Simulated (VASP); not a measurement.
# Ac (Fm-3m) in VASP: further runs

Aim: see how the results for Ac move with the level of theory and the settings. Levels: LDA, RPBE, r2SCAN50+D3(BJ), PBEsol+D4. Tasks: single point, relaxation of cell and atoms.

Everything below comes from runs of VASP 6.6.1. Logs are shortened: lines on timing, memory, paths and dates and some standing lists are left out, and cuts for length are marked.

## Step 1: The cell of the first run

The structure is cubic, space group Fm-3m (No. 225). Conventional cell: a = 5.311 Å, b = 5.311 Å, c = 5.311 Å, α = 90.00°, β = 90.00°, γ = 90.00°. Within 4.9 Å of Ac (site symmetry m-3m) lie 12 Ac at 3.76 Å.

## Step 2: Single point, LDA

Contents of INCAR:

```
SYSTEM = Ac
PREC = Accurate
ENCUT = 500
EDIFF = 1E-6
ISMEAR = -1
SIGMA = 0.05
LREAL = .FALSE.
LASPH = .TRUE.
NELM = 200
ALGO = Normal
ISIF = 2
LWAVE = .FALSE.
LCHARG = .FALSE.
NBANDS = 12
GGA_COMPAT = .FALSE.
LMAXMIX = 6
```

Contents of KPOINTS:

```
Automatic mesh
0
G
  9 9 9
  0 0 0
```

Contents of POSCAR:

```
Ac
1.0
    0.0000000000      2.6555000000      2.6555000000
    2.6555000000      0.0000000000      2.6555000000
    2.6555000000      2.6555000000      0.0000000000
Ac
1
Direct
    0.0000000000      0.0000000000      0.0000000000
```

Potentials or basis: VASP PAW LDA potentials, release 64 (Ac).

On the command line:

```console
> cat potpaw_LDA.64/Ac/POTCAR > POTCAR
> mpirun -np 1 vasp_std > vasp.out
```

OUTCAR:

```text
SYSTEM = Ac
   PREC = Accurate
   ENCUT = 500
   EDIFF = 1E-6
   ISMEAR = -1
   LREAL = .FALSE.
   LASPH = .TRUE.
   NELM = 200
   ISIF = 2

 ion  position               nearest neighbor table
   1  0.000  0.000  0.000-

  LATTYP: Found a face centered cubic cell.
 ALAT       =     5.3110000000

  Lattice vectors:

 A1 = (   0.0000000000,   2.6555000000,   2.6555000000)
 A2 = (   2.6555000000,   0.0000000000,   2.6555000000)
 A3 = (   2.6555000000,   2.6555000000,   0.0000000000)

Analysis of symmetry for initial positions (statically):
=====================================================================
 Subroutine PRICEL returns:
 Original cell was already a primitive cell.

 Routine SETGRP: Setting up the symmetry group for a
 face centered cubic supercell.

 Subroutine GETGRP returns: Found 48 space group operations
 (whereof 48 operations were pure point group operations)
 out of a pool of 48 trial point group operations.

The static configuration has the point symmetry O_h .

Analysis of symmetry for dynamics (positions and initial velocities):
=====================================================================
 Subroutine PRICEL returns:
 Original cell was already a primitive cell.

 Routine SETGRP: Setting up the symmetry group for a
 face centered cubic supercell.

 Subroutine GETGRP returns: Found 48 space group operations
 (whereof 48 operations were pure point group operations)
 out of a pool of 48 trial point group operations.

The dynamic configuration has the point symmetry O_h .

 Subroutine INISYM returns: Found 48 space group operations
 (whereof 48 operations are pure point group operations),
 and found     1 'primitive' translations

----------------------------------------------------------------------------------------

                                     Primitive cell

  volume of cell :      37.4515

  direct lattice vectors                    reciprocal lattice vectors
     0.000000000  2.655500000  2.655500000    -0.188288458  0.188288458  0.188288458
     2.655500000  0.000000000  2.655500000     0.188288458 -0.188288458  0.188288458
     2.655500000  2.655500000  0.000000000     0.188288458  0.188288458 -0.188288458

  length of vectors
     3.755444115  3.755444115  3.755444115     0.326125176  0.326125176  0.326125176

  position of ions in fractional coordinates (direct lattice)
     0.000000000  0.000000000  0.000000000

  ion indices of the primitive-cell ions
   primitive index   ion index
                 1           1

----------------------------------------------------------------------------------------

 KPOINTS: Automatic mesh

Automatic generation of k-mesh.
 Grid dimensions read from file:
 generate k-points for:    9    9    9

 Generating k-lattice:

  Cartesian coordinates                     Fractional coordinates (reciprocal lattice)
    -0.020920940  0.020920940  0.020920940     0.111111111  0.000000000  0.000000000
     0.020920940 -0.020920940  0.020920940     0.000000000  0.111111111  0.000000000
     0.020920940  0.020920940 -0.020920940     0.000000000  0.000000000  0.111111111

  Length of vectors
     0.036236131  0.036236131  0.036236131

  Shift w.r.t. Gamma in fractional coordinates (k-lattice)
     0.000000000  0.000000000  0.000000000

 Subroutine IBZKPT returns following result:
 ===========================================

 Found     35 irreducible k-points:

 Following reciprocal coordinates:
            Coordinates               Weight
  0.000000  0.000000  0.000000      1.000000
  0.111111  0.000000  0.000000      8.000000
  0.222222  0.000000  0.000000      8.000000
  0.333333  0.000000  0.000000      8.000000
  0.444444  0.000000  0.000000      8.000000
  0.111111  0.111111  0.000000      6.000000
[... 16 lines left out ...]
 -0.333333  0.333333  0.000000     12.000000
  0.444444  0.444444  0.000000      6.000000
 [... further k-points ...]
   k-points           NKPTS =     35   k-points in BZ     NKDIM =     35   number of bands    NBANDS=     12
   number of dos      NEDOS =    301   number of ions     NIONS =      1
   total plane-waves  NPLWV =  21952
   dimension x,y,z NGX =    28 NGY =   28 NGZ =   28
   dimension x,y,z NGXF=    56 NGYF=   56 NGZF=   56
   ions per type =               1
   NGX,Y,Z   is equivalent  to a cutoff of  12.40, 12.40, 12.40 a.u.
   NGXF,Y,Z  is equivalent  to a cutoff of  24.79, 24.79, 24.79 a.u.
 SYSTEM =  Ac
   PREC   = accura    normal or accurate (medium, high low for compatibility)
   ISTART =      0    job   : 0-new  1-cont  2-samecut
   ICHARG =      2    charge: 1-file 2-atom 10-const
   ISPIN  =      1    spin polarized calculation?
   LNONCOLLINEAR =      F non collinear calculations
   LSORBIT =      F    spin-orbit coupling
   LASPH  =      T    aspherical Exc in radial PAW
   ENCUT  =  500.0 eV  36.75 Ry    6.06 a.u.   6.85  6.85  6.85*2*pi/ulx,y,z
   NELM   =    200;   NELMIN=  2; NELMDL= -5     # of ELM steps
[... 16 lines left out ...]
   EFERMI_NEDOS =   21; number of points for ismear=-14 and -15
   IALGO  =     38    algorithm
   IMIX   =      4    mixing-type and parameters
     AMIX     =   0.40;   BMIX     =  1.00
     AMIX_MAG =   1.60;   BMIX_MAG =  1.00
  volume/ion in A,a.u.               =      37.45       252.74
  Fermi-wavevector in a.u.,A,eV,Ry     =   1.088218  2.056435 16.112283  1.184219
  Thomas-Fermi vector in A             =   2.224395
   LORBIT       =      0    0 simple, 1 ext, 2 COOP (PROOUT), +10 PAW based schemes
   GGA     = CA    functional components
   LHFCALC =     F    Hartree Fock is set to
   AEXX    =    0.0000 exact exchange contribution
   IVDW    =     0    specifies the selected vdW correction
   LEPSILON=     F    determine dielectric tensor
   LRPA    =     F    only Hartree local field effects (RPA)
 non-spin polarized calculation
  energy-cutoff  :      500.00
  volume of cell :       37.45
 maximum number of plane-waves:       959
   NGX = 13   NGY = 13   NGZ = 13

 number of electron      11.0000001 magnetization

 Free energy of the ion-electron system (eV)
  ---------------------------------------------------
  ext. energy  EPLUGINS =         0.00000000
  ---------------------------------------------------
  free energy    TOTEN  =        -4.64253596 eV

  energy without entropy =       -4.62948978  energy(sigma->0) =       -4.63601287

 E-fermi :   7.4383     XC(G=0): -10.3568

 val. band max:        7.3224668761   @ k =  -0.4444   0.2222   0.1111
 cond. band min:       7.4701646551   @ k =  -0.3333   0.3333   0.1111
 fundamental gap:      0.1476977790
 Fermi energy:         7.4382692685

 k-point     1 :       0.0000    0.0000    0.0000
  band No.  band energies     occupation
      1     -27.8465      2.00000
      2      -6.6433      2.00000
      3      -6.6433      2.00000
      4      -6.6433      2.00000
      5       3.1811      2.00000
      6       9.0916      0.00000
      7       9.0916      0.00000
      8       9.0916      0.00000
      9       9.8172      0.00000
     10      11.4872      0.00000
     11      11.4872      0.00000
     12      11.4872      0.00000

 k-point     2 :       0.1111    0.0000    0.0000
  band No.  band energies     occupation
      1     -27.8237      2.00000
      2      -6.9612      2.00000
      3      -6.6777      2.00000
      4      -6.6777      2.00000
      5       3.6726      2.00000
      6       8.3479      0.00000
      7       9.2202      0.00000
      8       9.2202      0.00000
      9      10.6959      0.00000
     10      11.0348      0.00000
     11      11.0348      0.00000
     12      11.4169      0.00000

 k-point     3 :       0.2222    0.0000    0.0000
  band No.  band energies     occupation
      1     -27.7654      2.00000
      2      -7.6693      2.00000
      3      -6.7633      2.00000
      4      -6.7633      2.00000
      5       4.6536      2.00000
      6       8.0261      0.00002
      7       9.3194      0.00000
      8       9.3194      0.00000
      9      10.6139      0.00000
     10      10.7909      0.00000
     11      10.7909      0.00000
     12      12.2863      0.00000
[... 286 lines left out ...]
 k-point    23 :      -0.3333    0.3333    0.0000
  band No.  band energies     occupation
      1     -27.5971      2.00000
      2      -8.1684      2.00000
      3      -8.1389      2.00000
      4      -7.1605      2.00000
      5       6.0842      2.00000
      6       7.9025      0.00019
      7       9.0542      0.00000
      8      10.4183      0.00000
      9      10.5708      0.00000
     10      11.2164      0.00000
     11      12.9821      0.00000
     12      13.1210      0.00000

 k-point    24 :       0.4444    0.4444    0.0000
  band No.  band energies     occupation
      1     -27.5892      2.00000
      2      -8.6181      2.00000
      3      -7.4127      2.00000
      4      -7.4127      2.00000
      5       5.0088      2.00000
      6       5.7495      2.00000
      7      11.1148      0.00000
      8      11.6989      0.00000
      9      11.6989      0.00000
     10      12.0872      0.00000
     11      13.1697      0.00000
     12      13.1706      0.00000

 [... further k-points ...]

------------------------ aborting loop because EDIFF is reached ----------------------------------------

  FORCE on cell =-STRESS in cart. coord.  units (eV):
  Direction    XX          YY          ZZ          XY          YZ          ZX
  --------------------------------------------------------------------------------------
  -------------------------------------------------------------------------------------
  Total        0.6061009      0.6061009      0.6061009      0.0000000     -0.0000000      0.0000000
  in kB       25.9290476     25.9290476     25.9290476      0.0000000     -0.0000000      0.0000000
  external PRESSURE =      25.9290476 kB  Pullay stress =       0.0000000 kB

 VOLUME and BASIS-vectors are now :
 -----------------------------------------------------------------------------
  energy-cutoff  :      500.00
  volume of cell :       37.45
      direct lattice vectors                 reciprocal lattice vectors
     0.000000000  2.655500000  2.655500000    -0.188288458  0.188288458  0.188288458
     2.655500000  0.000000000  2.655500000     0.188288458 -0.188288458  0.188288458
     2.655500000  2.655500000  0.000000000     0.188288458  0.188288458 -0.188288458

 POSITION                                       TOTAL-FORCE (eV/Angst)
 -----------------------------------------------------------------------------------
      0.00000      0.00000      0.00000        -0.000000     -0.000000      0.000000
 -----------------------------------------------------------------------------------
    total drift:                                0.000000      0.000000      0.000000

  FREE ENERGIE OF THE ION-ELECTRON SYSTEM (eV)
  ---------------------------------------------------
  free  energy   TOTEN  =        -4.6425359560 eV

  energy  without entropy=       -4.6294897807  energy(sigma->0) =       -4.63601287
```

Run time: 12 s. Hardware: 1 thread of Intel Xeon 8259CL, shared host; peak memory 0.16 GiB.

Results:

- Free energy: -4.6425 eV
- Pressure: 2.6 GPa
- Band gap on the k mesh: zero (an odd number of electrons rules out a gap without spin polarisation)

Caveat: spin-orbit coupling is left out, which moves the levels of the heavy elements.

## Step 3: Single point, RPBE

Contents of INCAR:

```
SYSTEM = Ac
PREC = Accurate
ENCUT = 500
EDIFF = 1E-6
ISMEAR = 0
SIGMA = 0.02
LREAL = .False.
LASPH = .True.
NELM = 200
ALGO = Normal
ISIF = 2
LWAVE = .False.
LCHARG = .False.
GGA = RP
NBANDS = 12
GGA_COMPAT = .False.
LMAXMIX = 6
```

Contents of KPOINTS:

```
Automatic mesh
0
Gamma
  9 9 9
  0 0 0
```

POSCAR is that of step 2.

Potentials or basis: VASP PAW PBE potentials, release 64 (Ac).

On the command line:

```console
> cat potpaw_PBE.64/Ac/POTCAR > POTCAR
> mpirun -np 1 vasp_std > vasp.out
```

It took 18 s on 1 thread of AMD EPYC 7R43 (Zen 3), shared host; peak memory 0.14 GiB.

It converged, with:

```
Free energy            : -3.5074 eV
Pressure               : 7.4 GPa
Band gap on the k mesh : zero (an odd number of electrons rules out a gap without spin polarisation)
```

Levels at points of the mesh, in eV from the Fermi level:
| k point | band 2 | band 3 | band 4 | band 5 | band 6 | band 7 | band 8 | band 9 |
| --- | --- | --- | --- | --- | --- | --- | --- | --- |
| (0.00, 0.00, 0.00) | -14.14 | -14.14 | -14.14 | -4.29 | 1.69 | 1.69 | 1.69 | 2.40 |

Caveat: the cell stands under pressure; the PAW data sets were made with another functional, which shifts forces and pressure a little; spin-orbit coupling is left out, which moves the levels of the heavy elements.

## Step 4: Single point, r2SCAN50+D3(BJ)

POSCAR is that of step 3.

Contents of INCAR.step1:

```
PREC = Accurate
ENCUT = 800
EDIFF = 1E-5
ISMEAR = -1
SIGMA = 0.025
LREAL = F
LASPH = T
NELM = 200
ALGO = Normal
ISIF = 2
LWAVE = T
NBANDS = 12
GGA = PE
GGA_COMPAT = F
LMAXMIX = 6
```

Contents of INCAR.step2:

```
PREC = Accurate
ENCUT = 800
EDIFF = 1E-6
ISMEAR = -1
SIGMA = 0.025
LREAL = F
LASPH = T
NELM = 200
ALGO = Normal
ISIF = 2
LWAVE = F
LCHARG = T
METAGGA = R2SCAN
LHFCALC = T
AEXX = 0.5
LMIXTAU = T
PRECFOCK = Normal
IVDW = 12
VDW_S6 = 1.0
VDW_S8 = 1.3294
VDW_A1 = 0.4311
VDW_A2 = 5.924
LELF = T
LVHAR = T
NBANDS = 12
ISTART = 1
GGA_COMPAT = F
LMAXMIX = 6
```

Contents of KPOINTS:

```
regular mesh
0
Gamma
  6 6 6
```

On the command line:

```console
> cat potpaw_PBE.64/Ac/POTCAR > POTCAR
> cp INCAR.step1 INCAR
> mpirun -np 1 vasp_std > vasp.out
> cp INCAR.step2 INCAR
> mpirun -np 1 vasp_std > vasp.out
```

It took 76 min on 1 thread of Intel Xeon 8259CL, shared host; peak memory 0.28 GiB.

It converged, with:

```
Free energy                : -38.4239 eV
Pressure                   : 6.7 GPa
Band gap on the k mesh     : zero (an odd number of electrons rules out a gap without spin polarisation)
Dispersion energy per atom : -0.388 eV
```

Levels at points of the mesh, in eV from the Fermi level:
```tsv
k point	band 1	band 2	band 3	band 4	band 5	band 6	band 7	band 8	band 9	band 10
(0.00, 0.00, 0.00)	-41.29	-17.42	-17.42	-17.42	-6.42	3.49	3.49	3.49	4.92	7.56
(0.50, 0.00, 0.00)	-41.02	-20.19	-17.76	-17.76	-3.66	3.09	3.09	3.84	5.75	8.07
(0.50, 0.50, 0.00)	-40.93	-19.96	-18.37	-18.37	-3.93	-2.91	6.04	7.72	7.72	8.75
```

Caveat: three body term missing; the cell stands under pressure; the PAW data sets were made with another functional, which shifts forces and pressure a little; spin-orbit coupling is left out, which moves the levels of the heavy elements.

## Step 5: Single point, PBEsol+D4, non-collinear spin, typed start, spin-orbit coupling

This run uses another cell than the first one, of 36.20 Å³/atom.

Contents of INCAR:

```
PREC = Accurate
ENCUT = 520
EDIFF = 1E-7
ISMEAR = 1
SIGMA = 0.05
LREAL = False
LASPH = True
NELM = 150
ALGO = Normal
ISIF = 2
LWAVE = False
LCHARG = True
LNONCOLLINEAR = True
MAGMOM = -0.051 -0.082 0.128
LORBIT = 11
LSORBIT = True
GGA_COMPAT = False
LORBMOM = True
LMAXMIX = 6
GGA = PS
IVDW = 13
LVHAR = True
NBANDS = 22
```

Contents of KPOINTS:

```
regular mesh
0
Gamma
  7 7 7
```

Contents of POSCAR:

```
Ac
1.0
    0.0000000847      2.6254852625      2.6254851573
    2.6254853943      0.0000000958      2.6254851463
    2.6254852310      2.6254850882      0.0000002590
Ac
1
Direct
    0.0000000000      0.0000000000      0.0000000000
```

On the command line:

```console
> cat potpaw_PBE.64/Ac/POTCAR > POTCAR
> mpirun -np 1 vasp_ncl > vasp.out
```

It took 3 min on 1 thread of Intel Xeon 6975P-C (Granite Rapids), shared host; peak memory 0.39 GiB.

Results (log left out):

| Quantity | Value |
| --- | --- |
| Free energy | -7.5193 eV |
| Pressure | -0.3 GPa |
| Net moment | 0.00 μB per cell |
| Valence electrons inside the program's atomic spheres | Ac 8.58 |
| Dispersion energy per atom | -1.168 eV |

Moments on the atoms (μB; x, y, z):
```
Ac  0.00 0.00 0.00
```

Caveat: the PAW data sets were made with another functional, which shifts forces and pressure a little.

## Step 6: Relaxation of cell and atoms, PBEsol+D4, non-collinear spin, typed start, spin-orbit coupling

Contents of INCAR:

```
PREC     = Accurate       # precision mode
ENCUT    = 600            # plane-wave cutoff, eV
EDIFF    = 1E-7           # SCF threshold, eV
ISMEAR   = 1              # smearing method
SIGMA    = 0.05           # smearing width, eV
LREAL    = F              # projectors in reciprocal space
LASPH    = T              # aspherical terms in the spheres
NELM     = 150            # most SCF steps
ALGO     = Normal         # electronic algorithm
ISIF     = 3              # what is computed and relaxed
LWAVE    = F              # write WAVECAR
LCHARG   = F              # write CHGCAR
MAGMOM   = -0.051 -0.082 0.128 # initial moments
LORBIT   = 11             # projections on sites
LSORBIT  = T              # spin-orbit coupling
GGA_COMPAT= F            
LORBMOM  = T            
LMAXMIX  = 6              # l up to which the mixer works
GGA      = PS             # functional
IVDW     = 13             # dispersion correction
IBRION   = 2              # ionic algorithm
NSW      = 80             # ionic steps
EDIFFG   = -0.01          # ionic threshold
```

Contents of KPOINTS:

```
Automatic mesh
0
Gamma
  7 7 7
```

Contents of POSCAR:

```
Ac
1.0
    0.0000000000      2.6555000000      2.6555000000
    2.6555000000      0.0000000000      2.6555000000
    2.6555000000      2.6555000000      0.0000000000
Ac
1
Direct
    0.0000000000      0.0000000000      0.0000000000
```

Potentials or basis: VASP PAW PBE potentials, release 64 (Ac).

On the command line:

```console
> cat potpaw_PBE.64/Ac/POTCAR > POTCAR
> mpirun -np 1 vasp_ncl > vasp.out
```

It took 9.4 min on 1 thread of Intel Xeon 6975P-C (Granite Rapids), shared host; peak memory 0.46 GiB.

It converged, with:

- Free energy: -7.5197 eV
- Relaxed volume: 35.88 Å³/atom
- Relaxed cell: a = 3.702 Å, b = 3.702 Å, c = 3.702 Å, α = 60.00°, β = 60.00°, γ = 60.00°
- Space group after relaxing (to 0.1 Å): Fm-3m (No. 225)
- Energy gained by relaxing: 8.6 meV/atom
- Ionic steps: 3
- Pressure after relaxing: 0.0 GPa
- Net moment: 0.00 μB per cell
- Valence electrons inside the program's atomic spheres: Ac 8.59
- Dispersion energy per atom: -1.178 eV

The path:
| step | energy change (eV) | largest force (eV/Å) | pressure (GPa) | volume (Å³) |
| --- | --- | --- | --- | --- |
| 1 | 0.0000 | 0.0000 | -1.67 | 37.45 |
| 2 | -0.0076 | 0.0000 | 0.64 | 35.38 |
| 3 | -0.0086 | 0.0000 | 0.03 | 35.88 |

Final structure:
```yaml
crystal:
  lattice:
    - [0.00000, 2.61784, 2.61784]
    - [2.61784, 0.00000, 2.61784]
    - [2.61784, 2.61784, 0.00000]
  atoms:
    - { symbol: Ac, position: [0.00000, 0.00000, 0.00000] }
```

Moments on the atoms (μB; x, y, z):
```
Ac  0.00 0.00 0.00
```

Caveat: the PAW data sets were made with another functional, which shifts forces and pressure a little.

## Step 7: Summary

| task | level | potentials or basis | spin | cell | k mesh | cutoff (eV) | smearing | grid for exact exchange (PRECFOCK) | share of exact exchange | gap on the mesh (eV) | pressure (GPa) | moment (μB) |
| --- | --- | --- | --- | --- | --- | --- | --- | --- | --- | --- | --- | --- |
| single point | LDA | VASP PAW LDA potentials, release 64 (Ac) | off | a = 3.755 Å, angles 60.0°, 1 atom | 9 × 9 × 9 | 500 | fermi-dirac 0.05 eV | - | - | none | 2.6 | - |
| single point | RPBE | VASP PAW PBE potentials, release 64 (Ac) | off | a = 3.755 Å, angles 60.0°, 1 atom | 9 × 9 × 9 | 500 | gaussian 0.02 eV | - | - | none | 7.4 | - |
| single point | r2SCAN50+D3(BJ) | VASP PAW PBE potentials, release 64 (Ac) | off | a = 3.755 Å, angles 60.0°, 1 atom | 6 × 6 × 6 | 800 | fermi-dirac 0.025 eV | Normal | 0.5 | none | 6.7 | - |
| single point | PBEsol+D4 | VASP PAW PBE potentials, release 64 (Ac) | non-collinear, typed start, SOC | a = 3.713 Å, angles 60.0°, 1 atom | 7 × 7 × 7 | 520 | methfessel-paxton 0.05 eV | - | - | - | -0.3 | 0.00 |
| relaxation of cell and atoms | PBEsol+D4 | VASP PAW PBE potentials, release 64 (Ac) | non-collinear, typed start, SOC | relaxed from a = 3.755 Å, angles 60.0°, 1 atom | 7 × 7 × 7 | 600 | methfessel-paxton 0.05 eV | - | - | - | 0.0 | 0.00 |

Caveats: the PAW data sets were made with another functional, which shifts forces and pressure a little (at least some runs); spin-orbit coupling is left out, which moves the levels of the heavy elements (at least some runs); the cell stands under pressure (at least some runs); three body term missing (at least some runs).

Total energies depend on the potentials used, so only differences within one code and one set of settings carry meaning.
